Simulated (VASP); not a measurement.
# ScAl3 (Pm-3m) in VASP: settings compared

Aim: see how the results for ScAl3 move with the level of theory and the settings. Levels: PBEsol, revPBE. Tasks: single point.

Program: VASP 6.6.1. These are calculated values, not measurements. Logs are shortened: lines on timing, memory, paths and dates and some standing lists are left out, and cuts for length are marked.

### Step 1. The cell of the first run

It takes space group Pm-3m (No. 221, cubic). Conventional cell: a = 4.088 Å, b = 4.088 Å, c = 4.088 Å, α = 90.00°, β = 90.00°, γ = 90.00°. Within 3.8 Å of Sc (site symmetry m-3m) lie 12 Al at 2.89 Å. Within 3.8 Å of Al (site symmetry 4/mmm) lie 4 Sc at 2.89 Å and 8 Al at 2.89 Å.

### Step 2. Single point, PBEsol

INCAR

```
SYSTEM = ScAl3
  PREC = Accurate
  ENCUT = 520
  EDIFF = 1E-7
  ISMEAR = -1
  SIGMA = 0.1
  LREAL = .FALSE.
  LASPH = .TRUE.
  NELM = 60
  ALGO = Normal
  ISIF = 2
  LWAVE = .FALSE.
  LCHARG = .FALSE.
  GGA = PS
  NBANDS = 18
```

KPOINTS

```
regular mesh
0
G
  7 7 7
  0 0 0
```

POSCAR

```
ScAl3
1.0
    4.0878065700      0.0000000000      0.0000000000
    0.0000000000      4.0878065700      0.0000000000
    0.0000000000      0.0000000000      4.0878065700
Sc Al
1 3
Direct
    0.0000000000      0.0000000000      0.0000000000
    0.5000000000      0.5000000000      0.0000000000
    0.0000000000      0.5000000000      0.5000000000
    0.5000000000      0.0000000000      0.5000000000
```

Potentials or basis: VASP PAW PBE potentials, release 64 (Sc_sv, Al).

Command:

```
cat potpaw_PBE.64/Sc_sv/POTCAR potpaw_PBE.64/Al/POTCAR > POTCAR
mpirun -np 1 vasp_std > vasp.out
```

OUTCAR:

```text
SYSTEM = ScAl3
   PREC = Accurate
   ENCUT = 520
   EDIFF = 1E-7
   ISMEAR = -1
   LREAL = .FALSE.
   LASPH = .TRUE.
   NELM = 60
   ISIF = 2
   GGA = PS

 ion  position               nearest neighbor table
   1  0.000  0.000  0.000-   2 2.89   3 2.89   4 2.89   3 2.89   4 2.89   2 2.89   3 2.89   3 2.89
                             2 2.89   4 2.89   4 2.89   2 2.89
   2  0.500  0.500  0.000-   1 2.89   3 2.89   4 2.89   3 2.89   4 2.89   1 2.89   4 2.89   4 2.89
                             1 2.89   3 2.89   3 2.89   1 2.89
   3  0.000  0.500  0.500-   1 2.89   2 2.89   4 2.89   1 2.89   2 2.89   1 2.89   4 2.89   1 2.89
                             2 2.89   4 2.89   2 2.89   4 2.89
   4  0.500  0.000  0.500-   1 2.89   2 2.89   3 2.89   1 2.89   2 2.89   2 2.89   3 2.89   2 2.89
                             1 2.89   3 2.89   1 2.89   3 2.89

  LATTYP: Found a simple cubic cell.
 ALAT       =     4.0878065700

  Lattice vectors:

 A1 = (   4.0878065700,   0.0000000000,   0.0000000000)
 A2 = (   0.0000000000,   4.0878065700,   0.0000000000)
 A3 = (   0.0000000000,   0.0000000000,   4.0878065700)

Analysis of symmetry for initial positions (statically):
=====================================================================
 Subroutine PRICEL returns:
 Original cell was already a primitive cell.

 Routine SETGRP: Setting up the symmetry group for a
 simple cubic supercell.

 Subroutine GETGRP returns: Found 48 space group operations
 (whereof 48 operations were pure point group operations)
 out of a pool of 48 trial point group operations.

The static configuration has the point symmetry O_h .

Analysis of symmetry for dynamics (positions and initial velocities):
=====================================================================
 Subroutine PRICEL returns:
 Original cell was already a primitive cell.

 Routine SETGRP: Setting up the symmetry group for a
 simple cubic supercell.

 Subroutine GETGRP returns: Found 48 space group operations
 (whereof 48 operations were pure point group operations)
 out of a pool of 48 trial point group operations.

The dynamic configuration has the point symmetry O_h .

 Subroutine INISYM returns: Found 48 space group operations
 (whereof 48 operations are pure point group operations),
 and found     1 'primitive' translations

----------------------------------------------------------------------------------------

                                     Primitive cell

  volume of cell :      68.3079

  direct lattice vectors                    reciprocal lattice vectors
     4.087806570  0.000000000  0.000000000     0.244629970  0.000000000  0.000000000
     0.000000000  4.087806570  0.000000000     0.000000000  0.244629970  0.000000000
     0.000000000  0.000000000  4.087806570     0.000000000  0.000000000  0.244629970

  length of vectors
     4.087806570  4.087806570  4.087806570     0.244629970  0.244629970  0.244629970

  position of ions in fractional coordinates (direct lattice)
     0.000000000  0.000000000  0.000000000
     0.500000000  0.500000000  0.000000000
     0.000000000  0.500000000  0.500000000
     0.500000000  0.000000000  0.500000000

  ion indices of the primitive-cell ions
   primitive index   ion index
                 1           1
                 2           2
                 3           3
                 4           4

----------------------------------------------------------------------------------------

 KPOINTS: regular mesh

Automatic generation of k-mesh.
 Grid dimensions read from file:
 generate k-points for:    7    7    7

 Generating k-lattice:

  Cartesian coordinates                     Fractional coordinates (reciprocal lattice)
     0.034947139  0.000000000  0.000000000     0.142857143  0.000000000  0.000000000
     0.000000000  0.034947139  0.000000000     0.000000000  0.142857143  0.000000000
     0.000000000  0.000000000  0.034947139     0.000000000  0.000000000  0.142857143

  Length of vectors
     0.034947139  0.034947139  0.034947139

  Shift w.r.t. Gamma in fractional coordinates (k-lattice)
     0.000000000  0.000000000  0.000000000

 Subroutine IBZKPT returns following result:
 ===========================================

 Found     20 irreducible k-points:

 Following reciprocal coordinates:
            Coordinates               Weight
  0.000000  0.000000  0.000000      1.000000
  0.142857  0.000000  0.000000      6.000000
  0.285714  0.000000  0.000000      6.000000
  0.428571  0.000000  0.000000      6.000000
  0.142857  0.142857  0.000000     12.000000
  0.285714  0.142857  0.000000     24.000000
[... 12 lines left out ...]
  0.428571  0.428571  0.285714     24.000000
  0.428571  0.428571  0.428571      8.000000
   k-points           NKPTS =     20   k-points in BZ     NKDIM =     20   number of bands    NBANDS=     18
   number of dos      NEDOS =    301   number of ions     NIONS =      4
   total plane-waves  NPLWV =  27000
   dimension x,y,z NGX =    30 NGY =   30 NGZ =   30
   dimension x,y,z NGXF=    60 NGYF=   60 NGZF=   60
   ions per type =               1   3
   NGX,Y,Z   is equivalent  to a cutoff of  12.20, 12.20, 12.20 a.u.
   NGXF,Y,Z  is equivalent  to a cutoff of  24.40, 24.40, 24.40 a.u.
 SYSTEM =  ScAl3
   PREC   = accura    normal or accurate (medium, high low for compatibility)
   ISTART =      0    job   : 0-new  1-cont  2-samecut
   ICHARG =      2    charge: 1-file 2-atom 10-const
   ISPIN  =      1    spin polarized calculation?
   LNONCOLLINEAR =      F non collinear calculations
   LSORBIT =      F    spin-orbit coupling
   LASPH  =      T    aspherical Exc in radial PAW
   ENCUT  =  520.0 eV  38.22 Ry    6.18 a.u.   7.60  7.60  7.60*2*pi/ulx,y,z
   NELM   =     60;   NELMIN=  2; NELMDL= -5     # of ELM steps
   EDIFF  = 0.1E-06   stopping-criterion for ELM
   LREAL  =      F    real-space projection
   EDIFFG = 0.1E-05   stopping-criterion for IOM
   NSW    =      0    number of steps for IOM
   IBRION =     -1    ionic relax: 0-MD 1-quasi-New 2-CG
   NFREE  =      0    steps in history (QN), initial steepest desc. (CG)
   ISIF   =      2    stress and relaxation
   ISYM   =      2    0-nonsym 1-usesym 2-fastsym
   POTIM  = 0.5000    time-step for ionic-motion
   TEBEG  =    0.0;   TEEND  =   0.0 temperature during run
   PSTRESS=    0.0 pullay stress
   NELECT =      20.0000    total number of electrons
   NUPDOWN=      -1.0000    fix difference up-down
   EMIN   =  10.00;   EMAX   =-10.00  energy-range for DOS
   EFERMI =   0.00;   METHOD = LEGACY
   ISMEAR =    -1;   SIGMA  =   0.10  broadening in eV -4-tet -1-fermi 0-gaus
   EFERMI_NEDOS =   21; number of points for ismear=-14 and -15
   IALGO  =     38    algorithm
   IMIX   =      4    mixing-type and parameters
     AMIX     =   0.40;   BMIX     =  1.00
     AMIX_MAG =   1.60;   BMIX_MAG =  1.00
  volume/ion in A,a.u.               =      17.08       115.24
  Fermi-wavevector in a.u.,A,eV,Ry     =   1.087079  2.054282 16.078563  1.181741
  Thomas-Fermi vector in A             =   2.223230
   LORBIT       =      0    0 simple, 1 ext, 2 COOP (PROOUT), +10 PAW based schemes
   GGA     = PS    functional components
   LHFCALC =     F    Hartree Fock is set to
   AEXX    =    0.0000 exact exchange contribution
   IVDW    =     0    specifies the selected vdW correction
   LEPSILON=     F    determine dielectric tensor
   LRPA    =     F    only Hartree local field effects (RPA)
 non-spin polarized calculation
  energy-cutoff  :      520.00
  volume of cell :       68.31
 maximum number of plane-waves:      1850
   NGX = 15   NGY = 15   NGZ = 15

 number of electron      19.9999996 magnetization

 Free energy of the ion-electron system (eV)
  ---------------------------------------------------
  ext. energy  EPLUGINS =         0.00000000
  ---------------------------------------------------
  free energy    TOTEN  =       -20.78610086 eV

  energy without entropy =      -20.74244430  energy(sigma->0) =      -20.76427258

 E-fermi :   7.1439     XC(G=0): -10.4990

 val. band max:        7.1113188843   @ k =   0.2857   0.0000   0.0000
 cond. band min:       7.2056270163   @ k =   0.2857   0.2857   0.0000
 fundamental gap:      0.0943081320
 Fermi energy:         7.1439294182

 k-point     1 :       0.0000    0.0000    0.0000
  band No.  band energies     occupation
      1     -41.5580      2.00000
      2     -20.3562      2.00000
      3     -20.3562      2.00000
      4     -20.3562      2.00000
      5      -2.8176      2.00000
      6       4.5719      2.00000
[... 10 lines left out ...]
     17      12.5084      0.00000
     18      12.5084      0.00000

 k-point     2 :       0.1429    0.0000    0.0000
  band No.  band energies     occupation
      1     -41.5578      2.00000
      2     -20.3625      2.00000
      3     -20.3557      2.00000
      4     -20.3557      2.00000
      5      -2.6295      2.00000
      6       3.3222      2.00000
[... 10 lines left out ...]
     17      12.5895      0.00000
     18      12.5895      0.00000

 k-point     3 :       0.2857    0.0000    0.0000
  band No.  band energies     occupation
      1     -41.5572      2.00000
      2     -20.3765      2.00000
      3     -20.3546      2.00000
      4     -20.3546      2.00000
      5      -2.0779      2.00000
      6       1.6766      2.00000
[... 10 lines left out ...]
     17      11.9754      0.00000
     18      13.1356      0.00000

 k-point     4 :       0.4286    0.0000    0.0000
  band No.  band energies     occupation
      1     -41.5567      2.00000
      2     -20.3878      2.00000
      3     -20.3537      2.00000
      4     -20.3537      2.00000
      5      -1.2354      2.00000
      6       0.2489      2.00000
[... 291 lines left out ...]
      4     -20.3701      2.00000
      5       0.0253      2.00000
      6       1.5383      2.00000
[... 10 lines left out ...]
     17      12.1789      0.00000
     18      13.3779      0.00000

 k-point    19 :       0.4286    0.4286    0.2857
  band No.  band energies     occupation
      1     -41.5548      2.00000
      2     -20.3809      2.00000
      3     -20.3807      2.00000
      4     -20.3693      2.00000
      5       0.7183      2.00000
      6       2.0635      2.00000
[... 10 lines left out ...]
     17      11.4275      0.00000
     18      14.4262      0.00000

 k-point    20 :       0.4286    0.4286    0.4286
  band No.  band energies     occupation
      1     -41.5544      2.00000
      2     -20.3795      2.00000
      3     -20.3792      2.00000
      4     -20.3792      2.00000
      5       1.4403      2.00000
      6       2.4250      2.00000
[... 10 lines left out ...]
     17      11.2888      0.00000
     18      16.5500      0.00000

------------------------ aborting loop because EDIFF is reached ----------------------------------------

  FORCE on cell =-STRESS in cart. coord.  units (eV):
  Direction    XX          YY          ZZ          XY          YZ          ZX
  --------------------------------------------------------------------------------------
  -------------------------------------------------------------------------------------
  Total       -0.4063993     -0.4063993     -0.4063993     -0.0000000     -0.0000000     -0.0000000
  in kB       -9.5321866     -9.5321866     -9.5321866     -0.0000000     -0.0000000     -0.0000000
  external PRESSURE =      -9.5321866 kB  Pullay stress =       0.0000000 kB

 VOLUME and BASIS-vectors are now :
 -----------------------------------------------------------------------------
  energy-cutoff  :      520.00
  volume of cell :       68.31
      direct lattice vectors                 reciprocal lattice vectors
     4.087806570  0.000000000  0.000000000     0.244629970  0.000000000  0.000000000
     0.000000000  4.087806570  0.000000000     0.000000000  0.244629970  0.000000000
     0.000000000  0.000000000  4.087806570     0.000000000  0.000000000  0.244629970

 POSITION                                       TOTAL-FORCE (eV/Angst)
 -----------------------------------------------------------------------------------
      0.00000      0.00000      0.00000         0.000000      0.000000      0.000000
      2.04390      2.04390      0.00000         0.000000      0.000000      0.000000
      0.00000      2.04390      2.04390         0.000000      0.000000      0.000000
      2.04390      0.00000      2.04390         0.000000      0.000000      0.000000
 -----------------------------------------------------------------------------------
    total drift:                                0.000000     -0.000000      0.000000

  FREE ENERGIE OF THE ION-ELECTRON SYSTEM (eV)
  ---------------------------------------------------
  free  energy   TOTEN  =       -20.7861008582 eV

  energy  without entropy=      -20.7424442999  energy(sigma->0) =      -20.76427258
```

It took 24 s on 1 thread of AMD EPYC 7R13, shared host; peak memory 0.18 GiB.

What came out:

```
Free energy            : -20.7861 eV
Pressure               : -1.0 GPa
Band gap on the k mesh : zero (bands 10 and 11 overlap by 3.66 eV)
```

Levels at points of the mesh, in eV from the Fermi level:
```
           k point  band 6  band 7  band 8  band 9  band 10  band 11  band 12  band 13  band 14  band 15
(0.00, 0.00, 0.00)   -2.57   -2.57   -1.74   -1.74    -1.74     1.29     1.35     1.35     1.35     4.84
```

Caveat: the PAW data sets were made with another functional, which shifts forces and pressure a little.

### Step 3. Single point, revPBE

INCAR

```
  PREC = Accurate
  ENCUT = 520
  EDIFF = 1E-6
  ISMEAR = -1
  SIGMA = 0.1
  LREAL = False
  LASPH = True
  NELM = 100
  ALGO = Normal
  ISIF = 2
  LWAVE = False
  LCHARG = False
  GGA = RE
  NBANDS = 18
```

KPOINTS

```
Automatic mesh
0
Gamma
  7 7 7
```

POSCAR is that of step 2.

Potentials or basis: VASP PAW PBE potentials, release 64 (Sc_sv, Al).

Command:

```
cat potpaw_PBE.64/Sc_sv/POTCAR potpaw_PBE.64/Al/POTCAR > POTCAR
mpirun -np 1 vasp_std > vasp.out
```

Wall time 26 s (1 thread of AMD EPYC 7R13, shared host); peak memory 0.17 GiB.

The run converged. Its results:

```yaml
Free_energy: -18.4228 eV
Pressure: 2.7 GPa
Band_gap_on_the_k_mesh: zero (bands 10 and 11 overlap by 3.67 eV)
```

Levels at points of the mesh, in eV from the Fermi level:
| k point | band 7 | band 8 | band 9 | band 10 | band 11 | band 12 | band 13 | band 14 |
| --- | --- | --- | --- | --- | --- | --- | --- | --- |
| (0.00, 0.00, 0.00) | -2.56 | -1.77 | -1.77 | -1.77 | 1.30 | 1.35 | 1.35 | 1.35 |

Caveat: the PAW data sets were made with another functional, which shifts forces and pressure a little.

The gap in the log of VASP goes by the Fermi energy; the results here count the filled bands.